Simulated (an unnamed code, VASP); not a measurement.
## AgBr: VASP beside the unnamed code

Wanted: the spread between two codes on one cell, functional and k mesh.

Program: the unnamed code. Level of theory: plane waves, with VASP 6.6.1 beside it; band structure at HSE03. Results are calculated unless marked as measured.

The database entry behind the starting cell differs from later determinations by our own check (about 0.6 % short of the room-temperature cell), so it need not match the best structure at ambient conditions.

## Step 1: The starting structure

Symmetry: Fm-3m, No. 225, cubic system. Conventional cell: a = 5.740 Å, b = 5.740 Å, c = 5.740 Å, α = 90.00°, β = 90.00°, γ = 90.00°. Ag has 6 Br at 2.87 Å nearest. Nearest to Br lie 6 Ag at 2.87 Å. Farther neighbours and most contacts between anions are not listed.

Coordinates:

```cif
data_structure
_symmetry_space_group_name_H-M 'P 1'
_symmetry_Int_Tables_number 1
_cell_length_a 4.0590
_cell_length_b 4.0590
_cell_length_c 4.0590
_cell_angle_alpha 60.000
_cell_angle_beta 60.000
_cell_angle_gamma 60.000
_cell_volume 47.29
loop_
_atom_site_label
_atom_site_type_symbol
_atom_site_fract_x
_atom_site_fract_y
_atom_site_fract_z
_atom_site_occupancy
Ag1 Ag 0.00000 0.00000 0.00000 1
Br2 Br 0.50000 0.50000 0.50000 1
```

## Step 2: VASP: band structure, HSE03

The same path points are solved in both programs, so levels can be compared one by one.

Lines of VASP's logs that name or quote its potential files are left out.

Input file INCAR:

```
SYSTEM = AgBr
PREC = Accurate
ENCUT = 400
EDIFF = 1E-06
NELM = 100
ISMEAR = 0
SIGMA = 0.02
LREAL = .FALSE.
ALGO = Normal
LHFCALC = .TRUE.
AEXX = 0.25
GGA = PE
HFSCREEN = 0.3
LASPH = .TRUE.
NBANDS = 15
PRECFOCK = Fast
LORBIT = 11
LWAVE = .FALSE.
LCHARG = .FALSE.
KPAR = 4
```

Input file POSCAR:

```
AgBr
1.0
    0.0000000000      2.8701500000      2.8701500000
    2.8701500000      0.0000000000      2.8701500000
    2.8701500000      2.8701500000      0.0000000000
Ag Br
1 1
Direct
    0.0000000000      0.0000000000      0.0000000000
    0.5000000000      0.5000000000      0.5000000000
```

Input file KPOINTS:

```
Automatic mesh
0
Gamma
4 4 4
0 0 0
```

Input file KPOINTS_OPT:

```
Line mode
6
Line-mode
Reciprocal
  0.00000000   0.00000000   0.00000000 GAMMA
  0.50000000   0.00000000   0.50000000 X

  0.50000000   0.00000000   0.50000000 X
  0.50000000   0.25000000   0.75000000 W

  0.50000000   0.25000000   0.75000000 W
  0.37500000   0.37500000   0.75000000 K

  0.37500000   0.37500000   0.75000000 K
  0.00000000   0.00000000   0.00000000 GAMMA

  0.00000000   0.00000000   0.00000000 GAMMA
  0.50000000   0.50000000   0.50000000 L

  0.50000000   0.50000000   0.50000000 L
  0.62500000   0.25000000   0.62500000 U

  0.62500000   0.25000000   0.62500000 U
  0.50000000   0.25000000   0.75000000 W

  0.50000000   0.25000000   0.75000000 W
  0.50000000   0.50000000   0.50000000 L

  0.50000000   0.50000000   0.50000000 L
  0.37500000   0.37500000   0.75000000 K

  0.62500000   0.25000000   0.62500000 U
  0.50000000   0.00000000   0.50000000 X
```

PAW data sets: Ag and Br (PBE family, release 64).

Started as:

```sh
> mpirun -np 4 vasp_std
```

Numbers of over 12 decimals in the logs are rounded to 6 here.

Output:

```text
[banner, memory and clock lines left out]
running    4 mpi-ranks, on    1 nodes
 distrk:  each k-point on    1 cores,    4 groups
 distr:  one band on    1 cores,    1 groups

 POSCAR found type information on POSCAR AgBr
 POSCAR found :  2 types and       2 ions
 LDA part: xc-table for (Slater+PW92), standard interpolation
 found WAVECAR, reading the header
 POSCAR, INCAR and KPOINTS ok, starting setup
 FFT: planning ... GRIDC
 FFT: planning ... GRID_SOFT
 FFT: planning ... GRID
 reading WAVECAR
 the WAVECAR file was read successfully
 initial charge from wavefunction
 entering main loop
       N       E                     dE             d eps       ncg     rms          rms(c)
DAV:   1    -0.588242368441E+01   -0.58824E+01   -0.36833E-01   240   0.715E+00    0.124E+00
DAV:   2    -0.587840100245E+01    0.40227E-02   -0.58853E-02   240   0.302E+00    0.802E-01
DAV:   3    -0.587782081721E+01    0.58019E-03   -0.69535E-03   268   0.964E-01    0.511E-01
DAV:   4    -0.587783139314E+01   -0.10576E-04   -0.35070E-04   275   0.161E-01    0.302E-01
DAV:   5    -0.587781017597E+01    0.21217E-04   -0.30766E-05   261   0.574E-02    0.177E-01
DAV:   6    -0.587780783033E+01    0.23456E-05   -0.12907E-05   268   0.272E-02    0.107E-01
DAV:   7    -0.587780723297E+01    0.59735E-06   -0.13101E-06   183   0.103E-02
   1 F= -.58778072E+01 E0= -.58778072E+01  d E =-.176451E-27
 Start KPOINTS_OPT (optional k-point list driver)
k-point batch [1-8\60]
       N       E                     dE             ncg
DAV:   1     0.660232678408E+03   -0.22359E+04      248
DAV:   2    -0.189415011832E+03   -0.84965E+03      268
DAV:   3    -0.226473430661E+03   -0.37058E+02      282
DAV:   4    -0.226885867156E+03   -0.41244E+00      317
DAV:   5    -0.226888025291E+03   -0.21581E-02      303
DAV:   6    -0.226888040994E+03   -0.15703E-04      296
DAV:   7    -0.226888041172E+03   -0.17792E-06      218
[...]
k-point batch [57-60\60]
       N       E                     dE             ncg
DAV:   1     0.247593753082E+04   -0.20024E+04      136
DAV:   2     0.210916074017E+04   -0.36678E+03      162
DAV:   3     0.209460531015E+04   -0.14555E+02      141
DAV:   4     0.209445623440E+04   -0.14908E+00      169
DAV:   5     0.209445548022E+04   -0.75418E-03      148
DAV:   6     0.209445547479E+04   -0.54337E-05      141
DAV:   7     0.209445547473E+04   -0.62776E-07      109
```

Parts of OUTCAR (step 2):

```text
ion  position               nearest neighbor table
   1  0.000  0.000  0.000-   2 2.87   2 2.87   2 2.87   2 2.87   2 2.87   2 2.87
   2  0.500  0.500  0.500-   1 2.87   1 2.87   1 2.87   1 2.87   1 2.87   1 2.87

  LATTYP: Found a face centered cubic cell.
 ALAT       =     5.7403000000

 Subroutine GETGRP returns: Found 48 space group operations
 (whereof 48 operations were pure point group operations)

The static configuration has the point symmetry O_h .

 Found      8 irreducible k-points:

   k-points           NKPTS =      8   k-points in BZ     NKDIM =     64   number of bands    NBANDS=     15

   dimension x,y,z NGX =    28 NGY =   28 NGZ =   28
   dimension x,y,z NGXF=    56 NGYF=   56 NGZF=   56

   ENCUT  =  400.0 eV  29.40 Ry    5.42 a.u.   6.62  6.62  6.62*2*pi/ulx,y,z

   NELECT =      18.0000    total number of electrons

 k-points in reciprocal lattice and weights: Automatic mesh
   0.00000000  0.00000000  0.00000000       0.016
   0.25000000  0.00000000  0.00000000       0.125
   0.50000000  0.00000000  0.00000000       0.062
   0.25000000  0.25000000  0.00000000       0.094
   0.50000000  0.25000000  0.00000000       0.375
  -0.25000000  0.25000000  0.00000000       0.188
   0.50000000  0.50000000  0.00000000       0.047
  -0.25000000  0.50000000  0.25000000       0.094

  exchange ACFDT corr.  =         0.00000000  see jH, gK, PRB 81, 115126

 average (electrostatic) potential at core
       1 -67.6107       2 -58.4620

 E-fermi :   2.9883

 k-point     1 :       0.0000    0.0000    0.0000
  band No.  band energies     occupation
    ...
      5      -0.4423      2.00000
      6      -0.4423      2.00000
      7       1.0068      2.00000
      8       1.0068      2.00000
      9       1.0068      2.00000
     10       4.6402      0.00000
     11      13.8957      0.00000
     12      13.8957      0.00000
     13      13.8957      0.00000
     14      15.0665      0.00000
    ...

 k-point     2 :       0.2500    0.0000    0.0000
  band No.  band energies     occupation
    ...
      5      -0.2986      2.00000
      6      -0.2986      2.00000
      7       0.2656      2.00000
      8       2.0655      2.00000
      9       2.0655      2.00000
     10       6.8303      0.00000
     11      11.2004      0.00000
     12      12.2928      0.00000
     13      12.2928      0.00000
     14      15.3121      0.00000
    ...

 k-point     3 :       0.5000    0.0000    0.0000
  band No.  band energies     occupation
    ...
      5      -0.1450      2.00000
      6      -0.1449      2.00000
      7       0.3391      2.00000
      8       2.8369      2.00000
      9       2.8369      2.00000
     10       7.5914      0.00000
     11      10.7808      0.00000
     12      10.7808      0.00000
     13      10.9492      0.00000
     14      16.3173      0.00000
    ...

  energy-cutoff  :      400.00
  volume of cell :       47.29
      direct lattice vectors                 reciprocal lattice vectors
     0.000000000  2.870150000  2.870150000    -0.174206923  0.174206923  0.174206923
     2.870150000  0.000000000  2.870150000     0.174206923 -0.174206923  0.174206923
     2.870150000  2.870150000  0.000000000     0.174206923  0.174206923 -0.174206923

 POSITION                                       TOTAL-FORCE (eV/Angst)
 -----------------------------------------------------------------------------------
      0.00000      0.00000      0.00000         0.000000     -0.000000      0.000000
      2.87015      2.87015      2.87015        -0.000000      0.000000     -0.000000
 -----------------------------------------------------------------------------------
    total drift:                               -0.000000     -0.000000     -0.000000

  FREE ENERGIE OF THE ION-ELECTRON SYSTEM (eV)
  ---------------------------------------------------
  free  energy   TOTEN  =        -5.8778072330 eV

  energy  without entropy=       -5.8778072330  energy(sigma->0) =       -5.87780723

 total charge
# of ion       s       p       d       tot
------------------------------------------
    1        0.203   0.144   9.421   9.767
    2        1.608   3.260   0.022   4.889
--------------------------------------------------
tot          1.811   3.403   9.443  14.657

[... 3 further parts left out ...]
```

Spin-orbit coupling is off here; it would split degenerate levels.

(Continued in part 2 of 2.)

[Lines on the potential files, build, host, timing and source positions are cut from VASP's logs without a mark.]

[Logs are printed without paths, hosts, clocks, repeated set-up lines and the standing remarks that a program may print on its own settings, such as how far it seeks lower states.]

[Hosts, paths, dates, database ids (printed as entryN), source tags and the programs' standing remarks are cut or masked in the printed files.]
